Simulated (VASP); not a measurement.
# InBi (P4/nmm) in VASP: single point with PBE+D3(BJ)

Aim: the single point of InBi with PBE+D3(BJ).

All numbers are computed with VASP 6.6.1; they aren't measurements. Logs are shortened: lines on timing, memory, paths and dates and some standing lists are left out, and cuts for length are marked.

## 1. The cell of the first run

Symmetry: P4/nmm, No. 129, tetragonal system. Conventional cell: a = 4.908 Å, b = 4.908 Å, c = 4.891 Å, α = 90.00°, β = 90.00°, γ = 90.00°. In (site symmetry -4m2) is surrounded by 4 Bi at 3.15 Å and 4 In at 3.47 Å. Around Bi (site symmetry 4mm) lie 4 In at 3.15 Å and 4 Bi at 3.60 Å.

## 2. Single point, PBE+D3(BJ) (relaxed again under DFT PBE+D3(BJ), scalar-relativistic, plane waves, PAW)

File INCAR:

```
PREC = Accurate
ENCUT = 520
EDIFF = 1E-6
ISMEAR = 0
SIGMA = 0.1
LREAL = F
LASPH = T
NELM = 100
ALGO = Fast
ISIF = 2
LWAVE = F
LCHARG = F
GGA = PE
IVDW = 12
NBANDS = 36
```

File KPOINTS:

```
regular mesh
0
Gamma
  8 8 10
```

File POSCAR:

```
InBi
1.0
    4.9083434633      0.0000000000      0.0000000000
    0.0000000000      4.9083434633      0.0000000000
    0.0000000000      0.0000000000      4.8907411580
In Bi
2 2
Direct
    0.0000000000      0.0000000000      0.0000000000
    0.5000000000      0.5000000000      0.0000000000
    0.0000000000      0.5000000000      0.4032396733
    0.5000000000      0.0000000000      0.5967603267
```

Potentials or basis: VASP PAW PBE potentials, release 64 (In_d, Bi_d).

On the command line:

```bash
> cat potpaw_PBE.64/In_d/POTCAR potpaw_PBE.64/Bi_d/POTCAR > POTCAR
> mpirun -np 1 vasp_std > vasp.out
```

OUTCAR:

```text
PREC = Accurate
   ENCUT = 520
   EDIFF = 1E-6
   ISMEAR = 0
   LREAL = F
   LASPH = T
   NELM = 100
   ISIF = 2
   GGA = PE
   IVDW = 12
 IVDW          = 12

 ion  position               nearest neighbor table
   1  0.000  0.000  0.000-   3 3.15   4 3.15   3 3.15   4 3.15   2 3.47   2 3.47   2 3.47   2 3.47
                             4 3.81   4 3.81   3 3.81   3 3.81
   2  0.500  0.500  0.000-   3 3.15   4 3.15   4 3.15   3 3.15   1 3.47   1 3.47   1 3.47   1 3.47
                             4 3.81   4 3.81   3 3.81   3 3.81
   3  0.000  0.500  0.403-   1 3.15   2 3.15   1 3.15   2 3.15   4 3.60   4 3.60   4 3.60   4 3.60
                             2 3.81   1 3.81   2 3.81   1 3.81
   4  0.500  0.000  0.597-   1 3.15   2 3.15   2 3.15   1 3.15   3 3.60   3 3.60   3 3.60   3 3.60
                             1 3.81   2 3.81   1 3.81   2 3.81

  LATTYP: Found a simple tetragonal cell.
 ALAT       =     4.9083434633
 C/A-ratio  =     0.9964137992

  Lattice vectors:

 A1 = (   4.9083434633,   0.0000000000,   0.0000000000)
 A2 = (   0.0000000000,   4.9083434633,   0.0000000000)
 A3 = (   0.0000000000,   0.0000000000,   4.8907411580)

Analysis of symmetry for initial positions (statically):
=====================================================================
 Subroutine PRICEL returns:
 Original cell was already a primitive cell.

 Routine SETGRP: Setting up the symmetry group for a
 simple tetragonal supercell.

 Subroutine GETGRP returns: Found 16 space group operations
 (whereof  8 operations were pure point group operations)
 out of a pool of 16 trial point group operations.

The static configuration has the point symmetry D_2d.
 The point group associated with its full space group is D_4h.

Analysis of symmetry for dynamics (positions and initial velocities):
=====================================================================
 Subroutine PRICEL returns:
 Original cell was already a primitive cell.

 Routine SETGRP: Setting up the symmetry group for a
 simple tetragonal supercell.

 Subroutine GETGRP returns: Found 16 space group operations
 (whereof  8 operations were pure point group operations)
 out of a pool of 16 trial point group operations.

The dynamic configuration has the point symmetry D_2d.
 The point group associated with its full space group is D_4h.

 Subroutine INISYM returns: Found 16 space group operations
 (whereof  8 operations are pure point group operations),
 and found     1 'primitive' translations

----------------------------------------------------------------------------------------

                                     Primitive cell

  volume of cell :     117.8269

  direct lattice vectors                    reciprocal lattice vectors
     4.908343463  0.000000000  0.000000000     0.203734724  0.000000000  0.000000000
     0.000000000  4.908343463  0.000000000     0.000000000  0.203734724  0.000000000
     0.000000000  0.000000000  4.890741158     0.000000000  0.000000000  0.204467987

  length of vectors
     4.908343463  4.908343463  4.890741158     0.203734724  0.203734724  0.204467987

  position of ions in fractional coordinates (direct lattice)
     0.000000000  0.000000000  0.000000000
     0.500000000  0.500000000  0.000000000
     0.000000000  0.500000000  0.403239673
     0.500000000  0.000000000  0.596760327

  ion indices of the primitive-cell ions
   primitive index   ion index
                 1           1
                 2           2
                 3           3
                 4           4

----------------------------------------------------------------------------------------

 KPOINTS: regular mesh

Automatic generation of k-mesh.
 Grid dimensions read from file:
 generate k-points for:    8    8   10

 Generating k-lattice:

  Cartesian coordinates                     Fractional coordinates (reciprocal lattice)
     0.025466840  0.000000000  0.000000000     0.125000000  0.000000000  0.000000000
     0.000000000  0.025466840  0.000000000     0.000000000  0.125000000  0.000000000
     0.000000000  0.000000000  0.020446799     0.000000000  0.000000000  0.100000000

  Length of vectors
     0.025466840  0.025466840  0.020446799

  Shift w.r.t. Gamma in fractional coordinates (k-lattice)
     0.000000000  0.000000000  0.000000000

 Subroutine IBZKPT returns following result:
 ===========================================

 Found     90 irreducible k-points:

 Following reciprocal coordinates:
            Coordinates               Weight
  0.000000  0.000000  0.000000      1.000000
  0.125000  0.000000  0.000000      4.000000
  0.250000  0.000000  0.000000      4.000000
  0.375000  0.000000  0.000000      4.000000
  0.500000  0.000000  0.000000      2.000000
  0.125000  0.125000  0.000000      4.000000
[... 16 lines left out ...]
  0.375000  0.125000  0.100000     16.000000
  0.500000  0.125000  0.100000      8.000000
 [... further k-points ...]
   k-points           NKPTS =     90   k-points in BZ     NKDIM =     90   number of bands    NBANDS=     36
   number of dos      NEDOS =    301   number of ions     NIONS =      4
   total plane-waves  NPLWV =  57600
   dimension x,y,z NGX =    40 NGY =   40 NGZ =   36
   dimension x,y,z NGXF=    80 NGYF=   80 NGZF=   72
   ions per type =               2   2
   NGX,Y,Z   is equivalent  to a cutoff of  13.55, 13.55, 12.24 a.u.
   NGXF,Y,Z  is equivalent  to a cutoff of  27.10, 27.10, 24.47 a.u.
 SYSTEM =  unknown system
   PREC   = accura    normal or accurate (medium, high low for compatibility)
   ISTART =      0    job   : 0-new  1-cont  2-samecut
   ICHARG =      2    charge: 1-file 2-atom 10-const
   ISPIN  =      1    spin polarized calculation?
   LNONCOLLINEAR =      F non collinear calculations
   LSORBIT =      F    spin-orbit coupling
   LASPH  =      T    aspherical Exc in radial PAW
   ENCUT  =  520.0 eV  38.22 Ry    6.18 a.u.   9.13  9.13  9.09*2*pi/ulx,y,z
   NELM   =    100;   NELMIN=  2; NELMDL= -5     # of ELM steps
   EDIFF  = 0.1E-05   stopping-criterion for ELM
   LREAL  =      F    real-space projection
   EDIFFG = 0.1E-04   stopping-criterion for IOM
   NSW    =      0    number of steps for IOM
   IBRION =     -1    ionic relax: 0-MD 1-quasi-New 2-CG
   NFREE  =      0    steps in history (QN), initial steepest desc. (CG)
   ISIF   =      2    stress and relaxation
   ISYM   =      2    0-nonsym 1-usesym 2-fastsym
   POTIM  = 0.5000    time-step for ionic-motion
   TEBEG  =    0.0;   TEEND  =   0.0 temperature during run
   PSTRESS=    0.0 pullay stress
   NELECT =      56.0000    total number of electrons
   NUPDOWN=      -1.0000    fix difference up-down
   EMIN   =  10.00;   EMAX   =-10.00  energy-range for DOS
   EFERMI =   0.00;   METHOD = LEGACY
   ISMEAR =     0;   SIGMA  =   0.10  broadening in eV -4-tet -1-fermi 0-gaus
   EFERMI_NEDOS =   21; number of points for ismear=-14 and -15
   IALGO  =     68    algorithm
   IMIX   =      4    mixing-type and parameters
     AMIX     =   0.40;   BMIX     =  1.00
     AMIX_MAG =   1.60;   BMIX_MAG =  1.00
  volume/ion in A,a.u.               =      29.46       198.78
  Fermi-wavevector in a.u.,A,eV,Ry     =   1.277584  2.414283 22.207698  1.632220
  Thomas-Fermi vector in A             =   2.410175
   LORBIT       =      0    0 simple, 1 ext, 2 COOP (PROOUT), +10 PAW based schemes
   GGA     = PE    functional components
   LHFCALC =     F    Hartree Fock is set to
   AEXX    =    0.0000 exact exchange contribution
   IVDW    =    12    specifies the selected vdW correction
   LEPSILON=     F    determine dielectric tensor
   LRPA    =     F    only Hartree local field effects (RPA)
 non-spin polarized calculation
 RMM-DIIS sequential band-by-band and
 Gauss-broadening in eV      SIGMA  =   0.10
  energy-cutoff  :      520.00
  volume of cell :      117.83
 maximum number of plane-waves:      3190
 NGX is ok and might be reduce to    40
   NGX = 19   NGY = 19   NGZ = 19

 number of electron      55.9999966 magnetization

 Free energy of the ion-electron system (eV)
  ---------------------------------------------------
  ext. energy  EPLUGINS =         0.00000000
  ---------------------------------------------------
  free energy    TOTEN  =       -12.87216826 eV

  energy without entropy =      -12.86768714  energy(sigma->0) =      -12.86992770

 E-fermi :   7.2884     XC(G=0): -10.0815

 val. band max:        7.2583401568   @ k =   0.1250   0.0000   0.3000
 cond. band min:       7.2969428091   @ k =   0.1250   0.0000   0.3000
 fundamental gap:      0.0386026523
 Fermi energy:         7.2884173553

 k-point     1 :       0.0000    0.0000    0.0000
  band No.  band energies     occupation
      1     -15.4683      2.00000
      2     -15.4411      2.00000
      3     -15.3978      2.00000
      4     -15.3978      2.00000
      5     -15.3976      2.00000
      6     -15.3933      2.00000
[... 28 lines left out ...]
     35      13.3290      0.00000
     36      13.4840      0.00000

 k-point     2 :       0.1250    0.0000    0.0000
  band No.  band energies     occupation
      1     -15.4653      2.00000
      2     -15.4384      2.00000
      3     -15.4063      2.00000
      4     -15.3966      2.00000
      5     -15.3959      2.00000
      6     -15.3954      2.00000
[... 28 lines left out ...]
     35      13.0823      0.00000
     36      13.0881      0.00000

 k-point     3 :       0.2500    0.0000    0.0000
  band No.  band energies     occupation
      1     -15.4567      2.00000
      2     -15.4309      2.00000
      3     -15.4125      2.00000
      4     -15.4033      2.00000
      5     -15.4027      2.00000
      6     -15.3886      2.00000
[... 28 lines left out ...]
     35      12.8518      0.00000
     36      13.5250      0.00000

 k-point     4 :       0.3750    0.0000    0.0000
  band No.  band energies     occupation
      1     -15.4440      2.00000
      2     -15.4214      2.00000
      3     -15.4159      2.00000
      4     -15.4149      2.00000
      5     -15.4070      2.00000
      6     -15.3929      2.00000
[... 28 lines left out ...]
     35      12.4380      0.00000
     36      12.6039      0.00000

 k-point     5 :       0.5000    0.0000    0.0000
  band No.  band energies     occupation
      1     -15.4292      2.00000
      2     -15.4292      2.00000
      3     -15.4169      2.00000
      4     -15.4169      2.00000
      5     -15.4028      2.00000
      6     -15.4028      2.00000
[... 655 lines left out ...]
 k-point    22 :       0.2500    0.1250    0.1000
  band No.  band energies     occupation
      1     -15.4537      2.00000
      2     -15.4286      2.00000
      3     -15.4113      2.00000
      4     -15.4109      2.00000
      5     -15.3957      2.00000
      6     -15.3947      2.00000
[... 28 lines left out ...]
     35      12.5271      0.00000
     36      13.7345      0.00000

 k-point    23 :       0.3750    0.1250    0.1000
  band No.  band energies     occupation
      1     -15.4417      2.00000
      2     -15.4214      2.00000
      3     -15.4171      2.00000
      4     -15.4139      2.00000
      5     -15.4019      2.00000
      6     -15.3938      2.00000
[... 28 lines left out ...]
     35      12.4307      0.00000
     36      13.5701      0.00000

 k-point    24 :       0.5000    0.1250    0.1000
  band No.  band energies     occupation
      1     -15.4294      2.00000
      2     -15.4294      2.00000
      3     -15.4138      2.00000
      4     -15.4138      2.00000
      5     -15.4021      2.00000
      6     -15.4021      2.00000
[... 28 lines left out ...]
     35      12.4931      0.00000
     36      12.4931      0.00000

 [... further k-points ...]

------------------------ aborting loop because EDIFF is reached ----------------------------------------

 Edisp (eV)   -1.64145

 E8    (eV) :    -0.8142

  FORCE on cell =-STRESS in cart. coord.  units (eV):
  Direction    XX          YY          ZZ          XY          YZ          ZX
  --------------------------------------------------------------------------------------
  -------------------------------------------------------------------------------------
  Total      -0.02829    -0.02829    -0.03716     0.00000     0.00000     0.00000
  in kB      -0.38472    -0.38472    -0.50530     0.00000     0.00000     0.00000
  external pressure =       -0.42 kB  Pullay stress =        0.00 kB

 VOLUME and BASIS-vectors are now :
 -----------------------------------------------------------------------------
  energy-cutoff  :      520.00
  volume of cell :      117.83
      direct lattice vectors                 reciprocal lattice vectors
     4.908343463  0.000000000  0.000000000     0.203734724  0.000000000  0.000000000
     0.000000000  4.908343463  0.000000000     0.000000000  0.203734724  0.000000000
     0.000000000  0.000000000  4.890741158     0.000000000  0.000000000  0.204467987

 POSITION                                       TOTAL-FORCE (eV/Angst)
 -----------------------------------------------------------------------------------
      0.00000      0.00000      0.00000        -0.000000     -0.000000      0.000000
      2.45417      2.45417      0.00000         0.000000      0.000000      0.000000
      0.00000      2.45417      1.97214        -0.000000     -0.000000      0.004566
      2.45417      0.00000      2.91860         0.000000     -0.000000     -0.004566
 -----------------------------------------------------------------------------------
    total drift:                               -0.000000     -0.000000     -0.000000

  FREE ENERGIE OF THE ION-ELECTRON SYSTEM (eV)
  ---------------------------------------------------
  free  energy   TOTEN  =       -14.5136182948 eV

  energy  without entropy=      -14.5091371790  energy(sigma->0) =      -14.51137774
```

Wall time 3.7 min (1 thread of Intel Xeon Platinum 8488C (Sapphire Rapids), shared host); peak memory 0.46 GiB.

What came out:

```yaml
Free_energy: -14.5136 eV
Pressure: 0.0 GPa
Largest_force: 0.005 eV/Å
Band_gap_on_the_k_mesh: none (metal or under the smearing width)
Dispersion_energy_per_atom: -0.410 eV
```

Forces in eV/Å, atoms in the order of the input:
```
In   0.000  0.000  0.000
In   0.000  0.000  0.000
Bi   0.000  0.000  0.005
Bi   0.000  0.000 -0.005
```

Caveat: spin-orbit coupling is left out, which moves the levels of the heavy elements; pairwise dispersion overbinds metals, which lowers pressure and volume.
